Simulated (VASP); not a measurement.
# OsRu (P-6m2) in VASP: single point with PBEsol

Aim: the single point of OsRu with PBEsol.

All numbers are computed with VASP 6.6.1; they aren't measurements. Logs are shortened: lines on timing, memory, paths and dates and some standing lists are left out, and cuts for length are marked.

**1. The cell of the first run**

It takes space group P-6m2 (No. 187, hexagonal). The conventional cell has a = 2.652 Å, b = 2.652 Å, c = 4.182 Å, α = 90.00°, β = 90.00°, γ = 120.00°. Within 3.4 Å of Ru (site symmetry -6m2) lie 6 Os at 2.59 Å and 6 Ru at 2.65 Å. Os (site symmetry -6m2) has 6 Ru at 2.59 Å and 6 Os at 2.65 Å within 3.4 Å.

**2. Single point, PBEsol**

INCAR reads:

```
PREC = Accurate
ENCUT = 560
EDIFF = 1E-6
ISMEAR = 1
SIGMA = 0.1
LREAL = F
LASPH = T
NELM = 120
ALGO = Normal
ISIF = 2
LWAVE = F
LCHARG = F
GGA = PS
NBANDS = 23
GGA_COMPAT = F
```

KPOINTS reads:

```
Automatic mesh
0
Gamma
  12 12 7
```

POSCAR reads:

```
OsRu
1.0
    2.6522599024      0.0000000000      0.0000000000
   -1.3261299512      2.2969244483      0.0000000000
    0.0000000000      0.0000000000      4.1824432395
Ru Os
1 1
Direct
    0.3333333333      0.6666666667      0.0000000000
    0.6666666667      0.3333333333      0.5000000000
```

Potentials or basis: VASP PAW PBE potentials, release 64 (Ru_sv, Os_sv_GW).

Launch:

```sh
$ cat potpaw_PBE.64/Ru_sv/POTCAR potpaw_PBE.64/Os_sv_GW/POTCAR > POTCAR
$ mpirun -np 1 vasp_std > vasp.out
```

OUTCAR:

```text
PREC = Accurate
   ENCUT = 560
   EDIFF = 1E-6
   ISMEAR = 1
   LREAL = F
   LASPH = T
   NELM = 120
   ISIF = 2
   GGA = PS

 ion  position               nearest neighbor table
   1  0.333  0.667  0.000-   2 2.59   2 2.59   2 2.59   2 2.59   2 2.59   2 2.59
   2  0.667  0.333  0.500-   1 2.59   1 2.59   1 2.59   1 2.59   1 2.59   1 2.59

  LATTYP: Found a hexagonal cell.
 ALAT       =     2.6522599024
 C/A-ratio  =     1.5769356675

  Lattice vectors:

 A1 = (   2.6522599024,   0.0000000000,   0.0000000000)
 A2 = (  -1.3261299512,   2.2969244483,   0.0000000000)
 A3 = (   0.0000000000,   0.0000000000,   4.1824432395)

Analysis of symmetry for initial positions (statically):
=====================================================================
 Subroutine PRICEL returns:
 Original cell was already a primitive cell.

 Routine SETGRP: Setting up the symmetry group for a
 hexagonal supercell.

 Subroutine GETGRP returns: Found 12 space group operations
 (whereof 12 operations were pure point group operations)
 out of a pool of 24 trial point group operations.

The static configuration has the point symmetry D_3h.

Analysis of symmetry for dynamics (positions and initial velocities):
=====================================================================
 Subroutine PRICEL returns:
 Original cell was already a primitive cell.

 Routine SETGRP: Setting up the symmetry group for a
 hexagonal supercell.

 Subroutine GETGRP returns: Found 12 space group operations
 (whereof 12 operations were pure point group operations)
 out of a pool of 24 trial point group operations.

The dynamic configuration has the point symmetry D_3h.

 Subroutine INISYM returns: Found 12 space group operations
 (whereof 12 operations are pure point group operations),
 and found     1 'primitive' translations

----------------------------------------------------------------------------------------

                                     Primitive cell

  volume of cell :      25.4796

  direct lattice vectors                    reciprocal lattice vectors
     2.652259902  0.000000000  0.000000000     0.377036956  0.217682388  0.000000000
    -1.326129951  2.296924448  0.000000000     0.000000000  0.435364777  0.000000000
[... 78 lines left out ...]
   ICHARG =      2    charge: 1-file 2-atom 10-const
   ISPIN  =      1    spin polarized calculation?
   LNONCOLLINEAR =      F non collinear calculations
   LSORBIT =      F    spin-orbit coupling
   LASPH  =      T    aspherical Exc in radial PAW
   ENCUT  =  560.0 eV  41.16 Ry    6.42 a.u.   5.12  5.12  8.07*2*pi/ulx,y,z
   NELM   =    120;   NELMIN=  2; NELMDL= -5     # of ELM steps
   EDIFF  = 0.1E-05   stopping-criterion for ELM
   LREAL  =      F    real-space projection
   EDIFFG = 0.1E-04   stopping-criterion for IOM
   NSW    =      0    number of steps for IOM
   IBRION =     -1    ionic relax: 0-MD 1-quasi-New 2-CG
   NFREE  =      0    steps in history (QN), initial steepest desc. (CG)
   ISIF   =      2    stress and relaxation
   ISYM   =      2    0-nonsym 1-usesym 2-fastsym
   POTIM  = 0.5000    time-step for ionic-motion
   TEBEG  =    0.0;   TEEND  =   0.0 temperature during run
   PSTRESS=    0.0 pullay stress
   NELECT =      32.0000    total number of electrons
   NUPDOWN=      -1.0000    fix difference up-down
   EMIN   =  10.00;   EMAX   =-10.00  energy-range for DOS
   EFERMI =   0.00;   METHOD = LEGACY
   ISMEAR =     1;   SIGMA  =   0.10  broadening in eV -4-tet -1-fermi 0-gaus
   EFERMI_NEDOS =   21; number of points for ismear=-14 and -15
   IALGO  =     38    algorithm
   IMIX   =      4    mixing-type and parameters
     AMIX     =   0.40;   BMIX     =  1.00
     AMIX_MAG =   1.60;   BMIX_MAG =  1.00
  volume/ion in A,a.u.               =      12.74        85.97
  Fermi-wavevector in a.u.,A,eV,Ry     =   1.766284  3.337793 42.446902  3.119759
  Thomas-Fermi vector in A             =   2.833898
   LORBIT       =      0    0 simple, 1 ext, 2 COOP (PROOUT), +10 PAW based schemes
   GGA     = PS    functional components
   LHFCALC =     F    Hartree Fock is set to
   AEXX    =    0.0000 exact exchange contribution
   IVDW    =     0    specifies the selected vdW correction
   LEPSILON=     F    determine dielectric tensor
   LRPA    =     F    only Hartree local field effects (RPA)
 non-spin polarized calculation
 Methfessel and Paxton  Order N= 1 SIGMA  =   0.10
  energy-cutoff  :      560.00
  volume of cell :       25.48
 maximum number of plane-waves:       784
   NGX = 11   NGY = 11   NGZ = 17

 number of electron      31.9999998 magnetization

 Free energy of the ion-electron system (eV)
  ---------------------------------------------------
  ext. energy  EPLUGINS =         0.00000000
  ---------------------------------------------------
  free energy    TOTEN  =       -23.46043366 eV

  energy without entropy =      -23.45986663  energy(sigma->0) =      -23.46024465

 E-fermi :  15.9761     XC(G=0): -15.0840

 val. band max:       15.9120890773   @ k =   0.1667   0.0833   0.2857
 cond. band min:      15.9918809873   @ k =   0.3333   0.1667   0.2857
 fundamental gap:      0.0797919100
 Fermi energy:        15.9761036085

 k-point     1 :       0.0000    0.0000    0.0000
  band No.  band energies     occupation
      1     -70.7219      2.00000
      2     -57.2874      2.00000
      3     -30.3527      2.00000
      4     -29.6052      2.00000
      5     -29.6052      2.00000
      6     -27.1992      2.00000
[... 613 lines left out ...]
     22      29.1675      0.00000
     23      31.3083      0.00000

 [... further k-points ...]

------------------------ aborting loop because EDIFF is reached ----------------------------------------

  FORCE on cell =-STRESS in cart. coord.  units (eV):
  Direction    XX          YY          ZZ          XY          YZ          ZX
  --------------------------------------------------------------------------------------
  -------------------------------------------------------------------------------------
  Total        4.3033118      4.3033118      5.1875829     -0.0000000      0.0000000     -0.0000000
  in kB      270.5954882    270.5954871    326.1991198     -0.0000000      0.0000000     -0.0000000
  external PRESSURE =     289.1300317 kB  Pullay stress =       0.0000000 kB

 VOLUME and BASIS-vectors are now :
 -----------------------------------------------------------------------------
  energy-cutoff  :      560.00
  volume of cell :       25.48
      direct lattice vectors                 reciprocal lattice vectors
     2.652259902  0.000000000  0.000000000     0.377036956  0.217682388  0.000000000
    -1.326129951  2.296924448  0.000000000     0.000000000  0.435364777  0.000000000
     0.000000000  0.000000000  4.182443240     0.000000000  0.000000000  0.239094697

 POSITION                                       TOTAL-FORCE (eV/Angst)
 -----------------------------------------------------------------------------------
     -0.00000      1.53128      0.00000        -0.000000      0.000000      0.000000
      1.32613      0.76564      2.09122         0.000000     -0.000000      0.000000
 -----------------------------------------------------------------------------------
    total drift:                               -0.000001      0.000001      0.000000

  FREE ENERGIE OF THE ION-ELECTRON SYSTEM (eV)
  ---------------------------------------------------
  free  energy   TOTEN  =       -23.4604336642 eV

  energy  without entropy=      -23.4598666278  energy(sigma->0) =      -23.46024465
```

OSZICAR:

```text
N       E                     dE             d eps       ncg     rms          rms(c)
DAV:   1     0.434951491568E+03    0.43495E+03   -0.22213E+04  3504   0.167E+03
DAV:   2    -0.114269565746E+02   -0.44638E+03   -0.42809E+03  4084   0.549E+02
DAV:   3    -0.259013564292E+02   -0.14474E+02   -0.14371E+02  4217   0.107E+02
DAV:   4    -0.259910873859E+02   -0.89731E-01   -0.89723E-01  3902   0.955E+00
DAV:   5    -0.259919335742E+02   -0.84619E-03   -0.84618E-03  4266   0.876E-01    0.880E+01
DAV:   6    -0.250694703067E+02    0.92246E+00   -0.90185E+00  4521   0.320E+01    0.538E+01
DAV:   7    -0.294937568205E+02   -0.44243E+01   -0.22176E+01  4189   0.418E+01    0.252E+01
DAV:   8    -0.234437851557E+02    0.60500E+01   -0.90369E+00  4168   0.297E+01    0.808E+00
DAV:   9    -0.234609470883E+02   -0.17162E-01   -0.48007E-01  3664   0.478E+00    0.265E+00
DAV:  10    -0.234605076909E+02    0.43940E-03   -0.63486E-03  4322   0.663E-01    0.794E-01
DAV:  11    -0.234604558573E+02    0.51834E-04   -0.18140E-04  3965   0.123E-01    0.166E-01
DAV:  12    -0.234604344330E+02    0.21424E-04   -0.24596E-05  4183   0.544E-02    0.411E-02
DAV:  13    -0.234604336642E+02    0.76881E-06   -0.39625E-06  3789   0.175E-02
   1 F= -.23460434E+02 E0= -.23460245E+02  d E =-.567036E-03
```

It took 22 s on 1 thread of Intel Xeon Platinum 8559C (Emerald Rapids), shared host; peak memory 0.17 GiB.

What came out:

* Free energy: -23.4604 eV
* Pressure: 28.9 GPa
* Band gap on the k mesh: zero (bands 16 and 17 overlap by 3.50 eV)

Caveat: the stress differs along the axes, from 27 to 33 GPa; the PAW data sets were made with another functional, which shifts forces and pressure a little; spin-orbit coupling is left out, which moves the levels of the heavy elements.

The gap in the log of VASP goes by the Fermi energy; the results here count the filled bands.